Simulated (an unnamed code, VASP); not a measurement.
# CdS: VASP beside the unnamed code, part 2 of 2

Aim: how closely do two programs agree when they are given the same cell, functional and k mesh?

VASP 6.6.1 and the unnamed code.

So far: The structure; VASP: single point, PBE.

The database entry behind the starting cell differs from later determinations by our own check (0.1 to 0.3 % short, probably kX units), so it need not match the best structure at ambient conditions.

### 3. The unnamed code: single point, PBE

Level of this step: the unnamed code beside VASP: Kohn-Sham DFT, plane waves, PBE (unnamed code).

The unnamed code runs on its default PAW (the set named soft_2) files.

The same cell, functional, mesh and smearing now go to the unnamed code, which takes its cutoff from its data sets.

input.yaml

```yaml
crystal:
  lattice:
    - [8.230722933, 0.0, 0.0]
    - [-4.1153614665, 7.1280151515, 0.0]
    - [0.0, 0.0, 25.3652232084]
  atoms:
    - { symbol: S, position: [0.5, 0.0, 0.29646891] }
    - { symbol: S, position: [0.5, 0.5, 0.29646891] }
    - { symbol: S, position: [0.0, 0.0, 0.29646891] }
    - { symbol: S, position: [0.0, 0.5, 0.29646891] }
    - { symbol: S, position: [0.66666667, 0.83333333, 0.4461187114] }
    - { symbol: S, position: [0.66666667, 0.33333333, 0.4461187114] }
    - { symbol: S, position: [0.16666667, 0.83333333, 0.4461187114] }
    - { symbol: S, position: [0.16666667, 0.33333333, 0.4461187114] }
    - { symbol: Cd, position: [0.16666667, 0.83333333, 0.32958687] }
    - { symbol: Cd, position: [0.16666667, 0.33333333, 0.32958687] }
    - { symbol: Cd, position: [0.66666667, 0.83333333, 0.32958687] }
    - { symbol: Cd, position: [0.66666667, 0.33333333, 0.32958687] }
    - { symbol: Cd, position: [0.33333333, 0.66666667, 0.4560344118] }
    - { symbol: Cd, position: [0.33333333, 0.16666667, 0.4560344118] }
    - { symbol: Cd, position: [0.83333333, 0.66666667, 0.4560344118] }
    - { symbol: Cd, position: [0.83333333, 0.16666667, 0.4560344118] }
hamiltonian:
  xc: pbe
  pseudopotentials: { kind: paw }
kpoints:
  mp_grid: { grid: [2, 2, 1] }
scf:
  occupations: { method: gaussian, width: 0.05 }
  n_extra_bands: 8
efield:
  axis: 3
  dipole_correction: true
  ramp_width: 0.04
output:
  forces: true
  eigenvalues: true
```

Run with:

```
dft run input.yaml --threads 8 --pin off --max-ram 18432MiB --backend cpu --events-out ev --progress --plain --runs-dir out
```

Numbers of over 12 decimals in the logs are rounded to 6 here.

Log:

```text
scf.n_extra_bands = 8 over 104 filled bands (N_el = 208.0): the run solves 112 bands
Engine: dft, aarch64-unknown-linux-gnu
Pseudopotentials: kind: paw
Pseudopotential: S, paw, valence charge 6, recommended cutoff 420 eV (normal), S.paw
Pseudopotential: Cd, paw, valence charge 20, recommended cutoff 420 eV (normal), Cd.paw
Functional definition: PBE
  parameter kappa = 0.804
  parameter beta = 0.066725
  exchange = pbe_x(kappa = kappa, mu = beta*pi^2/3)
  correlation = pbe_c(beta = beta)
Crystal: 16 atoms, lattice volume = 1488.145 Å³
Basis set: ecut = 420 eV, 29131 PW (Γ), exchange–correlation on 120×120×360 points (8 copies of the dense FFT grid, shifted against one another)
Bands: 112, of which v1, the nominal top of the filled ones, is band 104 counted from 1 (103 counted from 0)
Symmetry: 24 space group operations
Space group: P3m1 (ITA 156), of the structure as read, at distance tolerance 1.1e-4 Å
k-points: 2 of 4
Non-local potential: S, projectors of the file, l = 0: 2, l = 1: 2, l = 2: 2
Non-local potential: Cd, projectors of the file, l = 0: 3, l = 1: 2, l = 2: 2, l = 3: 1
PAW form: soft (Blöchl's): semilocal exchange-correlation on the pseudo side does not see the compensation charge
PAW one-centre angular grid: S, 110 points (default); XC on 64 Gauss nodes
PAW one-centre angular grid: Cd, 590 points (default); XC on 64 Gauss nodes
Initial density: superposition of atomic densities (neutral atoms: chi_scale 0, normalization atom), corrected by the library's trained network
Initial wavefunctions: pseudopotential atomic-orbital guess
Functional: x = pbe(κ = 0.804, μ = 0.219515), c = pbe(β = 0.066725)
SCF iter   1: F=—  HF=-73257.727359 eV  |F-HF|=—  |Δ(HF+E_count)|=         —  Δρ=8.43e-4  dr2=6.59e-2  ethr=1.77e-3  p=0.963 e·Å  D=1.17e-1 V/Å  ΔV_dip=-2.97 eV  dr2_dipole=2.58e-2  V_vac-E_F(+/−)=3.32/6.29 eV  ⟨swp⟩=7.5  Hψ=1049  notcnv=0
efield: sawtooth ramp at fractional position 0.8563 (placed from the atoms, in the widest stretch of the axis that holds none; the zero of the levels goes with the place), width 0.0400; the density the first Hamiltonian is built on has a dipole p = 0.963 e·Å; the dipole correction subtracts the counter field D = 1.17e-1 V/Å, which shifts the + side's vacuum level by -2.97 eV against the − side's; the planar-averaged density in the ramp window peaks in size at 4.0e-7 e/Å³
preconditioner: auto → LDOS  [metal: Δε(μ)=0.047 eV  Ē_g=9.223 eV  σ=0.050 eV  W_gap=0.48  n_scr=200 (ndim 8)  ℏωp=11.6 eV  f_vac=0.702  D(μ)=12.44/eV (n_scr^D=50)  β→1.0]
SCF iter   2: F=—  HF=-73257.731079 eV  |F-HF|=—  |Δ(HF+E_count)|=   3.72e-3  Δρ=6.19e-4  dr2=1.01e-2  ethr=3.17e-5  p=1.084 e·Å  D=1.32e-1 V/Å  ΔV_dip=-3.34 eV  dr2_dipole=2.96e-4  V_vac-E_F(+/−)=3.16/6.50 eV  ⟨swp⟩=2.0  Hψ=367  notcnv=0  defer=7
SCF iter   3: F=—  HF=-73257.730167 eV  |F-HF|=—  |Δ(HF+E_count)|=   9.12e-4  Δρ=2.59e-4  dr2=2.22e-3  ethr=4.84e-6  p=1.080 e·Å  D=1.31e-1 V/Å  ΔV_dip=-3.33 eV  dr2_dipole=4.24e-4  V_vac-E_F(+/−)=3.15/6.48 eV  ⟨swp⟩=2.0  Hψ=354  notcnv=0  defer=7
SCF iter   4: F=—  HF=-73257.729924 eV  |F-HF|=—  |Δ(HF+E_count)|=   2.43e-4  Δρ=8.02e-5  dr2=2.11e-4  ethr=1.07e-6  p=1.091 e·Å  D=1.33e-1 V/Å  ΔV_dip=-3.36 eV  dr2_dipole=5.10e-5  V_vac-E_F(+/−)=3.13/6.49 eV  ⟨swp⟩=2.0  Hψ=344  notcnv=0  defer=7
SCF iter   5: F=—  HF=-73257.729863 eV  |F-HF|=—  |Δ(HF+E_count)|=   6.09e-5  Δρ=4.89e-5  dr2=6.20e-5  ethr=1.01e-7  p=1.096 e·Å  D=1.33e-1 V/Å  ΔV_dip=-3.38 eV  dr2_dipole=8.21e-9  V_vac-E_F(+/−)=3.12/6.50 eV  ⟨swp⟩=2.0  Hψ=362  notcnv=0  defer=7
SCF iter   6: F=—  HF=-73257.730083 eV  |F-HF|=—  |Δ(HF+E_count)|=   2.20e-4  Δρ=1.19e-5  dr2=4.26e-6  ethr=2.98e-8  p=1.098 e·Å  D=1.33e-1 V/Å  ΔV_dip=-3.39 eV  dr2_dipole=5.65e-8  V_vac-E_F(+/−)=3.11/6.50 eV  ⟨swp⟩=2.0  Hψ=360  notcnv=0  defer=7
SCF iter   7: F=—  HF=-73257.730085 eV  |F-HF|=—  |Δ(HF+E_count)|=   1.71e-6  Δρ=5.28e-6  dr2=7.47e-7  ethr=2.05e-9  p=1.098 e·Å  D=1.34e-1 V/Å  ΔV_dip=-3.39 eV  dr2_dipole=8.84e-8  V_vac-E_F(+/−)=3.11/6.50 eV  ⟨swp⟩=2.0  Hψ=362  notcnv=0  defer=7
SCF iter   8: F=-73257.730085 eV  HF=-73257.730085 eV  |F-HF|=2.29e-7  |Δ(HF+E_count)|=   1.53e-7  Δρ=1.34e-6  dr2=3.37e-8  ethr=4.81e-11  p=1.098 e·Å  D=1.34e-1 V/Å  ΔV_dip=-3.39 eV  dr2_dipole=1.56e-9  V_vac-E_F(+/−)=3.11/6.50 eV  ⟨swp⟩=10.5  Hψ=1065  notcnv=0
SCF 1 converged in 8 iterations: F = -73257.730085 eV  dr2 = 3.37e-8
  greatest PAW one-centre occupation: 1.000 electrons in one spin orbital (limit 2), on the Cd atom at site 15 (counted from 0), in its partial waves of l = 0
SCF converged after 8 iterations
Free energy (F): -73257.730085 eV
Harris-Foulkes:  -73257.730085 eV  (|F-HF|=2.29e-7)
Internal energy: -73257.711545 eV  (E = F + TS)
E sigma→0 (E₀):  -73257.720815 eV
Entropy (-TS):   -0.018541 eV (-1.159 meV/atom)
Fermi energy:    -1.459349 eV
Dipole field:    D = 0.133498 V/Å  (p = 1.097886 e·Å, saw-weighted, corrected)
Work function:   Φ+ = 3.1103 eV   Φ− = 6.4965 eV
Levels:          The Fermi level and band energies are counted from a zero that moves with the ramp; work functions are not
--- Per-component energies (eV) ---
  E_band       = -6001.610345
  E_kinetic    = 4890.460524
  E_local      = -195547.714421  (includes V_loc(G=0)·N_el)
  E_nonlocal   = 495.561200
  E_hartree    = 95497.431865
  E_xc         = -2187.823130
  E_vxc        = -2468.007436  (∫ρ·V_xc dr)
  E_paw        = -37467.713698  (= ΣΔE_a)
  E_vpaw       = -4358.761248  (= ΣTr[D̂ρ^β])
  E_aug_tail   = 0.000119  (compensation charges beyond the density's cutoff)
  E_efield     = 0.073283  (sawtooth field / dipole correction)
  E_vefield    = -8.019118  (∫n·V_field dr)
  E_ewald      = 61062.012714
  E_smearing   = -0.018541  (= −TS)
  E_closure    = -0.000000  (closes the sum)
  Σ components = -73257.730085   (vs F -73257.730085, Δ=0.00e0)
--- Forces (eV/Å), atoms counted from 1 ---
  atom   1  S      0.00000000    -0.00000000     0.67308823
  atom   2  S     -0.00000000    -0.00000000     0.67308823
  atom   3  S     -0.00000000    -0.00000000     0.67308823
  atom   4  S     -0.00000000    -0.00000000     0.67308823
  atom   5  S      0.00000000    -0.00000000    -0.00463574
  atom   6  S     -0.00000000    -0.00000000    -0.00463574
  atom   7  S     -0.00000000    -0.00000000    -0.00463574
  atom   8  S     -0.00000000    -0.00000000    -0.00463574
  atom   9  Cd     0.00000000     0.00000000    -0.66850110
  atom  10  Cd    -0.00000000     0.00000000    -0.66850110
  atom  11  Cd     0.00000000     0.00000000    -0.66850110
  atom  12  Cd     0.00000000     0.00000000    -0.66850110
  atom  13  Cd     0.00000000     0.00000000     0.00006879
  atom  14  Cd    -0.00000000     0.00000000     0.00006879
  atom  15  Cd    -0.00000000     0.00000000     0.00006879
  atom  16  Cd     0.00000000     0.00000000     0.00006879
  max |Σ_I F_I| component: 8.07e-5 eV/Å
--- Band table (eV) ---
  k-point 0: bands = [... 100 lower, -2.3313, -2.3313, -1.4819, -1.4819, -1.4614, 0.2635, 0.2635, 0.2635, ... 4 higher]
  k-point 1: bands = [... 100 lower, -2.2204, -2.2204, -2.0158, -2.0158, -0.1272, -0.1272, 0.6461, 0.6461, ... 4 higher]
```

It took 3.9 s on 8 threads of Arm Neoverse V2, shared host; peak memory 2.1 GiB.

### 4. Comparison

Known differences besides the PAW data sets themselves: the data sets hold 208 valence electrons in the unnamed code (default PAW (the set named soft_2) files) and 144 in VASP; the cutoff is 420 eV in the unnamed code and 300 eV in VASP (PREC = Normal, projectors in real space); VASP leaves aspherical gradient terms in its spheres out (LASPH is not set), the unnamed code keeps them. Total energies have different zeros and are not compared.

Both answers:

```tsv
quantity	unnamed code	VASP	difference
work function, lower of the two faces (eV)	3.11	3.11	0.00
work function, higher of the two faces (eV)	6.50	6.48	+0.02
```

Forces on 10 of the 16 atoms, picked by the larger force of the two programs (eV/Å; atoms numbered as in POSCAR):

```tsv
atom	unnamed code x, y, z	VASP x, y, z
S1	0.000, 0.000, 0.673	0.000, 0.000, 0.642
S2	0.000, 0.000, 0.673	0.000, 0.000, 0.642
S3	0.000, 0.000, 0.673	0.000, 0.000, 0.642
S4	0.000, 0.000, 0.673	0.000, 0.000, 0.642
S7	0.000, 0.000, -0.005	0.000, 0.000, -0.013
S8	0.000, 0.000, -0.005	0.000, 0.000, -0.013
Cd9	0.000, 0.000, -0.669	0.000, 0.000, -0.640
Cd10	0.000, 0.000, -0.669	0.000, 0.000, -0.640
Cd11	0.000, 0.000, -0.669	0.000, 0.000, -0.640
Cd12	0.000, 0.000, -0.669	0.000, 0.000, -0.640
```

The forces differ by 13 meV/Å r.m.s., which is 4.9 % of the r.m.s. force of 0.26 eV/Å (both taken over all components).

### 5. Further runs

The difference is large enough to ask for its cause, so further runs change the set-up of one program at a time, as the table lists.

```tsv
run	r.m.s. force difference (% of the r.m.s. force)
as above	4.9
The unnamed code's larger PAW set (cutoff 620 eV)	4.2
norm-conserving potentials (cutoff 1071 eV)	4.3
```

### 6. What came out

| Property | Result |
| --- | --- |
| r.m.s. force difference (single point, PBE) | 4.9 % of the r.m.s. force |

In words: The r.m.s. force difference is 4.9 % of the r.m.s. force (single point, PBE), beyond the 3 % picked in this series as the mark of a large difference. For single point, PBE: no further run halves the r.m.s. force difference; only the unnamed code's side was varied, and the unnamed code's runs with other potentials lie closer to each other than to VASP, which for this quantity points to VASP's side; this was not tested here. How closely two codes agree says nothing of how well the functional describes the real material.

[Lines on the potential files, build, host, timing and source positions are cut from VASP's logs without a mark.]

[Logs are printed without paths, hosts, clocks, repeated set-up lines and the standing remarks that a program may print on its own settings, such as how far it seeks lower states.]

[Hosts, paths, dates, database ids (printed as entryN), source tags and the programs' standing remarks are cut or masked in the printed files.]
